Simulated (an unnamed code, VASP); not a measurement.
# GaAs in two plane-wave programs

One calculation is typed for both programs; each brings its own data sets and cutoff. How far apart do they land?

Main program and level: unnamed code; plane waves, with VASP 6.6.1 beside it; zone-centre phonons at PBEsol with D3(BJ).

### 1. The starting structure

It takes space group F-43m (No. 216, cubic). The conventional cell has a = 5.605 Å, b = 5.605 Å, c = 5.605 Å, α = 90.00°, β = 90.00°, γ = 90.00°. Nearest to As lie 4 Ga at 2.43 Å. Ga has 4 As at 2.43 Å nearest. Farther neighbours are not listed.

Structure file:

```cif
data_structure
_symmetry_space_group_name_H-M 'F-43m'
_symmetry_Int_Tables_number 216
_cell_length_a 5.6054
_cell_length_b 5.6054
_cell_length_c 5.6054
_cell_angle_alpha 90.000
_cell_angle_beta 90.000
_cell_angle_gamma 90.000
_cell_volume 176.12
loop_
_atom_site_label
_atom_site_type_symbol
_atom_site_symmetry_multiplicity
_atom_site_Wyckoff_symbol
_atom_site_fract_x
_atom_site_fract_y
_atom_site_fract_z
_atom_site_occupancy
As1 As 4 c 0.25000 0.25000 0.25000 1
Ga1 Ga 4 a 0.00000 0.00000 0.00000 1
```

### 2. VASP: zone-centre phonons, PBEsol with D3(BJ)

Second derivatives magnify differences that forces hide, and they need a tight electronic threshold.

Lines of VASP's logs that name or quote its potential files are left out.

Input file INCAR:

```
SYSTEM = GaAs
PREC = Accurate
ENCUT = 450
EDIFF = 1E-08
NELM = 100
ISMEAR = 0
SIGMA = 0.03
LREAL = .FALSE.
ALGO = Normal
GGA = PS
IVDW = 12
NBANDS = 15
LORBIT = 11
LWAVE = .FALSE.
LCHARG = .FALSE.
KPAR = 8
IBRION = 6
NFREE = 2
POTIM = 0.015
NSW = 1
ISIF = 2
```

Input file POSCAR:

```
GaAs
1.0
    0.0000000000      2.8026846364      2.8026846364
    2.8026846364      0.0000000000      2.8026846364
    2.8026846364      2.8026846364      0.0000000000
As Ga
1 1
Direct
    0.7500000000      0.7500000000      0.7500000000
    0.0000000000      0.0000000000      0.0000000000
```

Input file KPOINTS:

```
Automatic mesh
0
Gamma
10 10 10
0 0 0
```

The projector-augmented-wave data sets are As and Ga_d (PBE family, release 64).

Launch:

```
$ mpirun -np 8 vasp_std
```

Numbers of over 12 decimals in the logs are rounded to 6 here.

Output:

```text
[banner, memory and clock lines left out]
running    8 mpi-ranks, on    1 nodes
 distrk:  each k-point on    1 cores,    8 groups
 distr:  one band on    1 cores,    1 groups

 POSCAR found type information on POSCAR AsGa
 POSCAR found :  2 types and       2 ions
|                                                                             |
|           W    W    AA    RRRRR   N    N  II  N    N   GGGG   !!!           |
|           W    W   A  A   R    R  NN   N  II  NN   N  G    G  !!!           |
|           W    W  A    A  R    R  N N  N  II  N N  N  G       !!!           |
|           W WW W  AAAAAA  RRRRR   N  N N  II  N  N N  G  GGG   !            |
|           WW  WW  A    A  R   R   N   NN  II  N   NN  G    G                |
|           W    W  A    A  R    R  N    N  II  N    N   GGGG   !!!           |
|                                                                             |
|     For optimal performance we recommend to set                             |
|       NCORE = 2 up to number-of-cores-per-socket                            |
|     NCORE specifies how many cores store one orbital (NPAR=cpu/NCORE).      |
|     This setting can greatly improve the performance of VASP for DFT.       |
|     The default, NCORE=1 might be grossly inefficient on modern             |
|     multi-core architectures or massively parallel machines. Do your        |
|     Unfortunately you need to use the default for GW and RPA                |
|     calculations (for HF NCORE is supported but not extensively tested      |
|     yet).                                                                   |
|                                                                             |

|                                                                             |
|               ----> ADVICE to this user running VASP <----                  |
|                                                                             |
|     You enforced a specific xc type in the INCAR file but a different       |
|     [... a line on the potential file left out ...]
|     I HOPE YOU KNOW WHAT YOU ARE DOING!                                     |
|                                                                             |

 LDA part: xc-table for (Slater+PW92), standard interpolation
 POSCAR, INCAR and KPOINTS ok, starting setup
 FFT: planning ... GRIDC
 FFT: planning ... GRID_SOFT
 FFT: planning ... GRID
 WAVECAR not read
 entering main loop
       N       E                     dE             d eps       ncg     rms          rms(c)
DAV:   1     0.746308608286E+02    0.74631E+02   -0.84406E+03  1466   0.153E+03
DAV:   2    -0.352372248523E+01   -0.78155E+02   -0.74831E+02  1606   0.289E+02
DAV:   3    -0.920404710686E+01   -0.56803E+01   -0.56613E+01  1711   0.651E+01
DAV:   4    -0.928726953366E+01   -0.83222E-01   -0.83210E-01  1765   0.874E+00
DAV:   5    -0.928848224518E+01   -0.12127E-02   -0.12127E-02  1697   0.912E-01    0.302E+00
DAV:   6    -0.911636748328E+01    0.17211E+00   -0.23937E-01  2204   0.100E+01    0.179E+00
DAV:   7    -0.908237122736E+01    0.33996E-01   -0.64154E-02  2125   0.226E+00    0.541E-01
DAV:   8    -0.908053102188E+01    0.18402E-02   -0.97092E-03  1746   0.120E+00    0.112E-01
DAV:   9    -0.908068354179E+01   -0.15252E-03   -0.71670E-04  1790   0.340E-01    0.419E-02
DAV:  10    -0.908071194691E+01   -0.28405E-04   -0.53958E-05  2058   0.781E-02    0.223E-02
DAV:  11    -0.908073129296E+01   -0.19346E-04   -0.22493E-05  1578   0.504E-02    0.264E-03
DAV:  12    -0.908073133087E+01   -0.37901E-07   -0.87255E-07  1874   0.149E-02    0.182E-03
DAV:  13    -0.908073133056E+01    0.30104E-09   -0.17750E-07  1760   0.352E-03    0.552E-04
DAV:  14    -0.908073132922E+01    0.13442E-08   -0.51601E-09  1370   0.554E-04
   1 F= -.96947055E+01 E0= -.96947055E+01  d E =-.280972E-20
[...]
2 F= -.96935975E+01 E0= -.96935975E+01  d E =-.164609E-13
[...]
3 F= -.96935972E+01 E0= -.96935972E+01  d E =-.182806E-12
[...]
4 F= -.96936028E+01 E0= -.96936028E+01  d E =-.308962E-12
 Finite differences progress:
  Degree of freedom:   2/  2
  Displacement:        1/  2
  Total:               3/  4
 bond charge predicted
       N       E                     dE             d eps       ncg     rms          rms(c)
DAV:   1    -0.907640210435E+01    0.32272E-02   -0.20943E+00  5301   0.986E+00    0.714E-02
DAV:   2    -0.907957324049E+01   -0.31711E-02   -0.31840E-02  6670   0.141E+00    0.448E-02
DAV:   3    -0.907963056113E+01   -0.57321E-04   -0.86746E-04  7200   0.242E-01    0.174E-02
DAV:   4    -0.907962927676E+01    0.12844E-05   -0.19736E-05  6885   0.383E-02    0.377E-03
DAV:   5    -0.907962950058E+01   -0.22381E-06   -0.12702E-06  5838   0.102E-02    0.107E-03
DAV:   6    -0.907962950367E+01   -0.30941E-08   -0.87896E-08  6782   0.252E-03
   5 F= -.96936030E+01 E0= -.96936030E+01  d E =-.413853E-13
 Finite differences progress:
  Degree of freedom:   2/  2
  Displacement:        2/  2
  Total:               4/  4
```

OUTCAR, selected parts (step 2):

```text
ion  position               nearest neighbor table
   1  0.750  0.750  0.750-   2 2.43   2 2.43   2 2.43   2 2.43
   2  0.000  0.000  0.000-   1 2.43   1 2.43   1 2.43   1 2.43

  LATTYP: Found a face centered cubic cell.
 ALAT       =     5.6053692728

 Subroutine GETGRP returns: Found 24 space group operations
 (whereof 24 operations were pure point group operations)

The static configuration has the point symmetry T_d .

 Found     47 irreducible k-points:

   k-points           NKPTS =     47   k-points in BZ     NKDIM =     47   number of bands    NBANDS=     15

   dimension x,y,z NGX =    28 NGY =   28 NGZ =   28
   dimension x,y,z NGXF=    56 NGYF=   56 NGZF=   56

   ENCUT  =  450.0 eV  33.07 Ry    5.75 a.u.   6.86  6.86  6.86*2*pi/ulx,y,z

   NELECT =      18.0000    total number of electrons

 k-points in reciprocal lattice and weights: Automatic mesh
   0.00000000  0.00000000  0.00000000       0.001
   0.10000000  0.00000000  0.00000000       0.008
   0.20000000  0.00000000  0.00000000       0.008
   0.30000000  0.00000000  0.00000000       0.008
   0.40000000  0.00000000  0.00000000       0.008
   0.50000000  0.00000000  0.00000000       0.004
   0.10000000  0.10000000  0.00000000       0.006
   0.20000000  0.10000000  0.00000000       0.024
   0.30000000  0.10000000  0.00000000       0.024
[...]
-0.30000000  0.40000000  0.20000000       0.024
  -0.30000000  0.50000000  0.20000000       0.012

 Edisp (eV)   -0.61397

 average (electrostatic) potential at core
       1 -49.9940       2 -66.0189

 E-fermi :   4.2287

 k-point     1 :       0.0000    0.0000    0.0000
  band No.  band energies     occupation
    ...
      5     -10.6884      2.00000
      6      -8.8931      2.00000
      7       4.0014      2.00000
      8       4.0493      2.00000
      9       4.0951      2.00000
     10       4.6987      0.00000
     11       7.7132      0.00000
     12       7.7433      0.00000
     13       7.7757      0.00000
     14      11.5195      0.00000
    ...

 k-point     2 :       0.1000    0.0000    0.0000
  band No.  band energies     occupation
    ...
      5     -10.6886      2.00000
      6      -8.7698      2.00000
      7       2.5126      2.00000
      8       3.8641      2.00000
      9       3.9248      2.00000
     10       5.6214      0.00000
     11       7.9601      0.00000
     12       7.9928      0.00000
     13       8.0338      0.00000
     14      12.1958      0.00000
    ...

 k-point     3 :       0.2000    0.0000    0.0000
  band No.  band energies     occupation
    ...
      5     -10.6885      2.00000
      6      -8.4158      2.00000
      7       0.6720      2.00000
      8       3.5016      2.00000
      9       3.5625      2.00000
     10       5.6852      0.00000
     11       8.4324      0.00000
     12       8.4957      0.00000
     13       9.2393      0.00000
     14      12.9618      0.00000
    ...

 Edisp (eV)   -0.61397

  Total       0.00178     0.00452     0.00452     0.00000     0.12491     0.00000
  in kB       0.06474     0.16446     0.16446     0.00000     4.54534     0.00000
  external pressure =        0.13 kB  Pullay stress =        0.00 kB

  energy-cutoff  :      450.00
  volume of cell :       44.03
      direct lattice vectors                 reciprocal lattice vectors
     0.000000000  2.802684636  2.802684636    -0.178400379  0.178400379  0.178400379
     2.802684636  0.000000000  2.802684636     0.178400379 -0.178400379  0.178400379
     2.802684636  2.802684636  0.000000000     0.178400379  0.178400379 -0.178400379

 POSITION                                       TOTAL-FORCE (eV/Angst)
 -----------------------------------------------------------------------------------
      4.20403      4.20403      4.20403        -0.147411      0.000000      0.000000
     -0.01500      0.00000      0.00000         0.147411      0.000000      0.000000
 -----------------------------------------------------------------------------------
    total drift:                               -0.000761      0.000001      0.000001

  FREE ENERGIE OF THE ION-ELECTRON SYSTEM (eV)
  ---------------------------------------------------
  free  energy   TOTEN  =        -9.6936030426 eV

  energy  without entropy=       -9.6936030426  energy(sigma->0) =       -9.69360304

 Eigenvectors and eigenvalues of the dynamical matrix
 ----------------------------------------------------

   1 f  =    8.159687 THz    51.268828 2PiTHz  272.177877 cm-1    33.745741 meV
             X         Y         Z           dx          dy          dz
      4.204027  4.204027  4.204027    -0.196875   -0.195887   -0.636816
      0.000000  0.000000  0.000000     0.203823    0.202799    0.659289

   2 f  =    8.159687 THz    51.268828 2PiTHz  272.177877 cm-1    33.745741 meV
             X         Y         Z           dx          dy          dz
      4.204027  4.204027  4.204027    -0.653033    0.188406    0.143935
      0.000000  0.000000  0.000000     0.676079   -0.195055   -0.149014

   3 f  =    8.159687 THz    51.268828 2PiTHz  272.177877 cm-1    33.745741 meV
             X         Y         Z           dx          dy          dz
      4.204027  4.204027  4.204027     0.132114    0.639373   -0.237517
      0.000000  0.000000  0.000000    -0.136777   -0.661936    0.245899

   4 f/i=    0.005206 THz     0.032711 2PiTHz    0.173659 cm-1     0.021531 meV
             X         Y         Z           dx          dy          dz
      4.204027  4.204027  4.204027    -0.249741    0.634988   -0.227494
      0.000000  0.000000  0.000000    -0.241228    0.613343   -0.219739

   5 f/i=    0.005206 THz     0.032711 2PiTHz    0.173659 cm-1     0.021531 meV
             X         Y         Z           dx          dy          dz
      4.204027  4.204027  4.204027     0.484359    0.000000   -0.531724
      0.000000  0.000000  0.000000     0.467848    0.000000   -0.513599

   6 f/i=    0.005206 THz     0.032711 2PiTHz    0.173659 cm-1     0.021531 meV
             X         Y         Z           dx          dy          dz
      4.204027  4.204027  4.204027    -0.469425   -0.337822   -0.427610
      0.000000  0.000000  0.000000    -0.453424   -0.326307   -0.413033

 ELASTIC MODULI CONTR FROM IONIC RELAXATION (kBar)
 Direction    XX          YY          ZZ          XY          YZ          ZX
 --------------------------------------------------------------------------------
 XX          -0.0000     -0.0000     -0.0000     -0.0000     -0.0000     -0.0000
 YY          -0.0000     -0.0000     -0.0000     -0.0000     -0.0000     -0.0000
 ZZ          -0.0000     -0.0000     -0.0000     -0.0000     -0.0000     -0.0000
 XY          -0.0000     -0.0000     -0.0000   -256.0017      0.0000      0.0000
 YZ          -0.0000     -0.0000     -0.0000      0.0000   -256.0017      0.0000
 ZX          -0.0000     -0.0000     -0.0000      0.0000      0.0000   -256.0017
 --------------------------------------------------------------------------------

 total charge
# of ion       s       p       d       tot
------------------------------------------
    1        1.210   1.610   0.033   2.854
    2        0.885   0.829   9.999  11.712
--------------------------------------------------
tot          2.095   2.439  10.032  14.566

[... 3 further parts left out ...]
```

CONTCAR:

```
GaAs
   1.00000000000000
     0.0000000000000000    2.8026846364000000    2.8026846364000000
     2.8026846364000000    0.0000000000000000    2.8026846364000000
     2.8026846364000000    2.8026846364000000    0.0000000000000000
  As              Ga
     1     1
Direct
     0.7500000000000000    0.7500000000000000    0.7500000000000000
     0.0026760056777682   -0.0026760056777682   -0.0026760056777682
```

The last energy, forces, stress and levels in OUTCAR belong to the last displaced cell, not to the cell of POSCAR.

(Continued in part 2 of 2.)

[Lines on the potential files, build, host, timing and source positions are cut from VASP's logs without a mark.]

[Logs are printed without paths, hosts, clocks, repeated set-up lines and the standing remarks that a program may print on its own settings, such as how far it seeks lower states.]

[Hosts, paths, dates, database ids (printed as entryN), source tags and the programs' standing remarks are cut or masked in the printed files.]
